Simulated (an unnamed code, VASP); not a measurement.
# Cross-check of BaCuTeS between VASP and the unnamed code, part 2 of 2

Aim: how closely do two programs agree when they are given the same cell, functional and k mesh? The cell is invented: As first built, before any earlier steps moved the atoms (in the runner's words): it takes the BaCuS2 structure with some of its atoms replaced by other elements, volume scaled by an estimate. It may not be a known or stable phase. The cell is taken from a series of VASP runs on this material, whose earlier steps may have relaxed, scaled or displaced it; both programs get it as it stands.

VASP 6.6.1 and the unnamed code.

So far: Set-up; VASP: relaxation of cell and atoms, PBEsol.

## 3. The unnamed code: relaxation of cell and atoms, PBEsol

Level of this step: the unnamed code beside VASP: Kohn-Sham DFT, plane waves, PBEsol (unnamed code).

The unnamed code runs on its default PAW (the set named soft_2) files.

The same cell, functional, mesh and smearing now go to the unnamed code, which takes its cutoff from its data sets.

input.yaml

```yaml
crystal:
  lattice:
    - [-1.9253954439, 2.1856361473, 6.0190624853]
    - [1.9253954439, -2.1856361473, 6.0190624853]
    - [1.9253954439, 2.1856361473, -6.0190624853]
  atoms:
    - { symbol: Ba, position: [0.972156182, 0.972156182, 0.0] }
    - { symbol: Te, position: [0.652478741, 0.652478741, 0.0] }
    - { symbol: Cu, position: [0.2616909618, 0.7616909618, 0.5] }
    - { symbol: S, position: [0.3636741152, 0.3636741152, 0.0] }
hamiltonian:
  xc: pbesol
  pseudopotentials: { kind: paw }
kpoints:
  mp_grid: { grid: [7, 7, 7] }
scf:
  occupations: { method: fermi_dirac, width: 0.05 }
relax:
  f_tol: 0.01
  max_steps: 60
  cell: { stress_tol: 0.05 }
output:
  forces: true
  stress: true
  write_density: true
  write_potential: true
  elf: true
  volumetric_format: npy
```

On the command line:

```bash
$ dft run input.yaml --threads 4 --pin off --max-ram 9216MiB --backend cpu --events-out ev --progress --plain --runs-dir out
```

Numbers of over 12 decimals in the logs are rounded to 6 here.

The program printed:

```text
Engine: dft, aarch64-unknown-linux-gnu
Pseudopotentials: kind: paw
Pseudopotential: Ba, paw, valence charge 10, recommended cutoff 420 eV (normal), Ba.paw
Pseudopotential: Te, paw, valence charge 16, recommended cutoff 420 eV (normal), Te.paw
Pseudopotential: Cu, paw, valence charge 19, recommended cutoff 420 eV (normal), Cu.paw
Pseudopotential: S, paw, valence charge 6, recommended cutoff 420 eV (normal), S.paw
Functional definition: PBEsol
  exchange = pbesol_x
  correlation = pbesol_c
Crystal: 4 atoms, lattice volume = 101.318 Å³
Basis set: ecut = 420 eV, 1985 PW (Γ), exchange–correlation on 90×90×90 points (8 copies of the dense FFT grid, shifted against one another)
Bands: 31, of which v1, the nominal top of the filled ones, is band 26 counted from 1 (25 counted from 0)
Symmetry: 4 space group operations
Space group: Imm2 (ITA 44), of the structure as read, at distance tolerance 4.7e-5 Å
k-points: 64 of 343 (time reversal used)
Non-local potential: Ba, projectors of the file, l = 0: 3, l = 1: 2, l = 2: 2, l = 3: 2
Non-local potential: Te, projectors of the file, l = 0: 2, l = 1: 2, l = 2: 2, l = 3: 2
Non-local potential: Cu, projectors of the file, l = 0: 3, l = 1: 2, l = 2: 3, l = 3: 1
Non-local potential: S, projectors of the file, l = 0: 2, l = 1: 2, l = 2: 2
PAW form: soft (Blöchl's): semilocal exchange-correlation on the pseudo side does not see the compensation charge
PAW frozen core: Ba, regenerated for the run's functional, and the local potential with it (the file was generated under x = pbe(κ = 0.804, μ = 0.219515), c = pbe(β = 0.066725))
PAW frozen core: Te, regenerated for the run's functional, and the local potential with it (the file was generated under x = pbe(κ = 0.804, μ = 0.219515), c = pbe(β = 0.066725))
PAW frozen core: Cu, regenerated for the run's functional, and the local potential with it (the file was generated under x = pbe(κ = 0.804, μ = 0.219515), c = pbe(β = 0.066725))
PAW frozen core: S, regenerated for the run's functional, and the local potential with it (the file was generated under x = pbe(κ = 0.804, μ = 0.219515), c = pbe(β = 0.066725))
PAW one-centre angular grid: Ba, 194 points (default); XC on 64 Gauss nodes
PAW one-centre angular grid: Te, 590 points (default); XC on 64 Gauss nodes
PAW one-centre angular grid: Cu, 590 points (default); XC on 64 Gauss nodes
PAW one-centre angular grid: S, 110 points (default); XC on 64 Gauss nodes
Initial density: superposition of atomic densities (neutral atoms: chi_scale 0, normalization atom), corrected by the library's trained network
Initial wavefunctions: pseudopotential atomic-orbital guess
Functional: x = pbesol(κ = 0.804, μ = 0.123457), c = pbesol(β = 0.046)
SCF iter   1: F=—  HF=-20241.767654 eV  |F-HF|=—  |Δ(HF+E_count)|=         —  Δρ=1.12e-2  dr2=1.22e-1  ethr=1.77e-3  ⟨swp⟩=8.8  Hψ=10753  notcnv=0
preconditioner: auto → Kerker (q_TF=auto, 2.433 Å⁻¹)  [metal: Δε(μ)=0.016 eV  Ē_g=9.200 eV  σ=0.050 eV  W_gap=0.08  n_scr=32 (ndim 8)  ℏωp=20.5 eV  f_vac=0.003  D(μ)=2.00/eV (n_scr^D=10)]
SCF iter   2: F=—  HF=-20241.750121 eV  |F-HF|=—  |Δ(HF+E_count)|=   1.75e-2  Δρ=2.85e-3  dr2=2.05e-2  ethr=2.38e-4  ⟨swp⟩=2.0  Hψ=3525  notcnv=0  defer=54
SCF iter   3: F=—  HF=-20241.746647 eV  |F-HF|=—  |Δ(HF+E_count)|=   3.47e-3  Δρ=2.07e-3  dr2=8.27e-3  ethr=4.03e-5  ⟨swp⟩=2.2  Hψ=3072  notcnv=0  defer=54
SCF iter   4: F=—  HF=-20241.745268 eV  |F-HF|=—  |Δ(HF+E_count)|=   1.38e-3  Δρ=5.18e-4  dr2=5.30e-4  ethr=1.62e-5  ⟨swp⟩=2.0  Hψ=2896  notcnv=0  defer=54
SCF iter   5: F=—  HF=-20241.745194 eV  |F-HF|=—  |Δ(HF+E_count)|=   7.36e-5  Δρ=1.20e-4  dr2=5.24e-5  ethr=1.04e-6  ⟨swp⟩=2.1  Hψ=2965  notcnv=0  defer=54
SCF iter   6: F=—  HF=-20241.745178 eV  |F-HF|=—  |Δ(HF+E_count)|=   1.60e-5  Δρ=5.41e-5  dr2=6.95e-6  ethr=1.03e-7  ⟨swp⟩=2.0  Hψ=3212  notcnv=0  defer=54
SCF iter   7: F=—  HF=-20241.745178 eV  |F-HF|=—  |Δ(HF+E_count)|=   1.32e-7  Δρ=2.95e-5  dr2=1.82e-6  ethr=1.36e-8  ⟨swp⟩=2.3  Hψ=3435  notcnv=0  defer=54
SCF iter   8: F=—  HF=-20241.745178 eV  |F-HF|=—  |Δ(HF+E_count)|=   1.18e-7  Δρ=8.15e-6  dr2=1.47e-7  ethr=3.56e-9  ⟨swp⟩=2.4  Hψ=3221  notcnv=0  defer=54
SCF iter   9: F=-20241.745178 eV  HF=-20241.745178 eV  |F-HF|=2.94e-8  |Δ(HF+E_count)|=   1.85e-8  Δρ=4.76e-6  dr2=4.52e-8  ethr=1.96e-10  ⟨swp⟩=9.7  Hψ=14686  notcnv=0
SCF 1 converged in 9 iterations: F = -20241.745178 eV  dr2 = 4.52e-8
  greatest PAW one-centre occupation: 1.000 electrons in one spin orbital (limit 2), on the Cu atom at site 2 (counted from 0), in its partial waves of l = 0
relax step   1: F+E_penalty+E_count = -20241.74517796 eV  Δ(F+E_penalty+E_count) = +0.000e0 eV  max|allowed force component| = 3.452e-2 eV/Å  Δτ_max = 0.0000 Å  P = -0.559 GPa  Ω = 101.318 Å³  (9 SCF iters, dr2 threshold 1.00e-7 eV, accepted)
[...]
relax step   2: F+E_penalty+E_count = -20241.74771433 eV  Δ(F+E_penalty+E_count) = -2.536e-3 eV  max|allowed force component| = 5.645e-2 eV/Å  Δτ_max = 0.0117 Å  P = +0.078 GPa  Ω = 100.165 Å³  energy of the carried Pulay correction = +1.724e-4 eV  (7 SCF iters, dr2 threshold 4.00e-7 eV, accepted)
[...]
relax step   3: F+E_penalty+E_count = -20241.74863629 eV  Δ(F+E_penalty+E_count) = -9.220e-4 eV  max|allowed force component| = 1.573e-2 eV/Å  Δτ_max = 0.0094 Å  P = +0.089 GPa  Ω = 100.255 Å³  energy of the carried Pulay correction = +1.589e-4 eV  (6 SCF iters, dr2 threshold 1.99e-7 eV, accepted)
[...]
relax step   4: F+E_penalty+E_count = -20241.74891907 eV  Δ(F+E_penalty+E_count) = -2.828e-4 eV  max|allowed force component| = 1.363e-2 eV/Å  Δτ_max = 0.0029 Å  P = +0.046 GPa  Ω = 100.377 Å³  energy of the carried Pulay correction = +1.406e-4 eV  (7 SCF iters, dr2 threshold 9.61e-8 eV, accepted)
[...]
relax step   5: F+E_penalty+E_count = -20241.74895774 eV  Δ(F+E_penalty+E_count) = -3.867e-5 eV  max|allowed force component| = 1.052e-2 eV/Å  Δτ_max = 0.0040 Å  P = -0.061 GPa  Ω = 100.610 Å³  energy of the carried Pulay correction = +1.056e-4 eV  (7 SCF iters, dr2 threshold 2.48e-8 eV, accepted)
[...]
relax step   6: F+E_penalty+E_count = -20241.74901890 eV  Δ(F+E_penalty+E_count) = -6.116e-5 eV  max|allowed force component| = 1.976e-4 eV/Å  Δτ_max = 0.0018 Å  P = -0.002 GPa  Ω = 100.506 Å³  energy of the carried Pulay correction = +1.212e-4 eV  (6 SCF iters, dr2 threshold 2.26e-8 eV, accepted)
[...]
relax step   7: F+E_penalty+E_count = -20241.74888980 eV  Δ(F+E_penalty+E_count) = +1.291e-4 eV  max|allowed force component| = 2.423e-4 eV/Å  Δτ_max = 0.0000 Å  P = -0.001 GPa  Ω = 100.506 Å³  stress off target by 2.62e-3 GPa  SCF on the basis re-selected at this cell (its energy is not comparable with the rows above)  (7 SCF iters)
basis re-selected at this cell: Δ(F+E_penalty+E_count) = +1.291e-4 eV, ΔP = +0.001 GPa vs the last step (what re-selecting the basis moved, of the pressure what is left beyond the Pulay correction that the steps carried, after the strain that the cell walked since its last selection, with what the two solves' SCF thresholds leave and, on support functions, any second-order correction that the steps lacked; it is no m [...]
SCF converged after 7 iterations
Free energy (F): -20241.748890 eV
Harris-Foulkes:  -20241.748890 eV  (|F-HF|=3.64e-12)
Internal energy: -20241.732472 eV  (E = F + TS)
E sigma→0 (E₀):  -20241.740681 eV
Entropy (-TS):   -0.016418 eV (-4.105 meV/atom)
Fermi energy:    9.527299 eV
--- Per-component energies (eV) ---
  E_band       = -746.233576
  E_kinetic    = 758.563573
  E_local      = -7919.202659  (includes V_loc(G=0)·N_el)
  E_nonlocal   = 173.615918
  E_hartree    = 3780.642852
  E_xc         = -476.696006
  E_vxc        = -444.374650  (∫ρ·V_xc dr)
  E_paw        = -11938.239075  (= ΣΔE_a)
  E_vpaw       = -876.121853  (= ΣTr[D̂ρ^β])
  E_aug_tail   = 0.000062  (compensation charges beyond the density's cutoff)
  E_ewald      = -4621.211537
  E_core_change = 0.794400  (= ΣΔE_core)
  E_smearing   = -0.016418  (= −TS)
  E_closure    = 0.000000  (closes the sum)
  Σ components = -20241.748890   (vs F -20241.748890, Δ=0.00e0)
--- Forces (eV/Å), atoms counted from 1 ---
  atom   1  Ba     0.00000000     0.00000000     0.00022867
  atom   2  Te     0.00000000     0.00000000     0.00010794
  atom   3  Cu     0.00000000     0.00000000    -0.00024342
  atom   4  S      0.00000000     0.00000000    -0.00009754
  max |Σ_I F_I| component: 4.35e-6 eV/Å
--- Stress (GPa, compression-positive) ---
       -0.002622       0.000000       0.000000
        0.000000       0.001052       0.000000
        0.000000       0.000000      -0.001385
  P = ⅓ Tr σ = -0.0010 GPa (-0.010 kbar)
--- Band table (eV; the first three rows and the last of 64) ---
  k-point 0: bands = [... 22 lower, 8.5189, 9.4569, 10.2585, 10.3599, 10.4854, 12.2536, 13.6709, 13.9344, ... 1 higher]
  k-point 1: bands = [... 22 lower, 8.0892, 8.8108, 9.2997, 10.1865, 11.6344, 12.9140, 14.1036, 14.1595, ... 1 higher]
  k-point 2: bands = [... 22 lower, 7.6121, 8.4042, 8.4678, 9.6276, 12.7340, 13.1154, 13.5173, 13.8729, ... 1 higher]
  k-point 63: bands = [... 22 lower, 8.0724, 8.7069, 9.4549, 9.7439, 11.0138, 12.0073, 13.1574, 13.8310, ... 1 higher]
--- Relaxed structure (6 steps of the walk, 6 accepted, 1 SCFs on fresh bases) ---
  F+E_penalty+E_count = -20241.74888980 eV   max|allowed force component| = 2.423e-4 eV/Å   (the final SCF, on the basis selected at the relaxed cell)
  cell:  # Å, volume = 100.5059 Å³
    - [-1.904409, 2.169811, 6.080642]
    - [1.904409, -2.169811, 6.080642]
    - [1.904409, 2.169811, -6.080642]
  atoms:
    - { symbol: Ba, position: [0.971083, 0.971083, 2.8302983841162777e-19] }
    - { symbol: Te, position: [0.652715, 0.652715, 3.366133225349129e-19] }
    - { symbol: Cu, position: [0.262032, 0.762032, 0.500000] }
    - { symbol: S, position: [0.364170, 0.364170, 2.435175304013031e-19] }
```

Run time: 38 s. Hardware: 4 threads of Arm Neoverse V2, shared host; peak memory 0.59 GiB; 2.3 min of CPU time.

## 4. Comparison

Known differences besides the potentials themselves: both relaxations stop at a tolerance, which leaves soft axes loose, and VASP keeps its plane-wave basis; the data sets hold 51 valence electrons in the unnamed code (default PAW (the set named soft_2) files) and 33 in VASP; the cutoff is 420 eV in the unnamed code and 400 eV in VASP; the unnamed code makes its cores anew for this functional, VASP keeps those of its PBE data sets; VASP leaves aspherical gradient terms in its spheres out (LASPH is not set), the unnamed code keeps them; the unnamed code adds a Pulay correction to the stress that steers its cell, VASP none. Total energies have different zeros and are not compared.

Compared:

| quantity | unnamed code | VASP | difference |
| --- | --- | --- | --- |
| volume (Å³) | 100.51 | 101.43 | -0.91 % |
| edge a after relaxation, in the typed setting (Å) | 6.731 | 6.725 | +0.09 % |

The walks stopped with 0.00 GPa left in the unnamed code and -0.01 GPa in VASP; each walk ends within a tolerance, so the volume difference is uncertain by about these residues over the bulk modulus, most in soft cells.

## 5. What came out

| Quantity | Value |
| --- | --- |
| difference in volume (relaxation of cell and atoms, PBEsol) | -0.91 % |

In words: The difference in volume is -0.91 % (relaxation of cell and atoms, PBEsol), within the 1.2 % picked in this series as the mark of a large difference, as far as the stopping tolerances let one tell. Such differences can come from data sets, numerical settings and the points named under the comparisons, not from the functional's error against experiment.

[Lines on the potential files, build, host, timing and source positions are cut from VASP's logs without a mark.]

[Logs are printed without paths, hosts, clocks, repeated set-up lines and the standing remarks that a program may print on its own settings, such as how far it seeks lower states.]

[Hosts, paths, dates, database ids (printed as entryN), source tags and the programs' standing remarks are cut or masked in the printed files.]
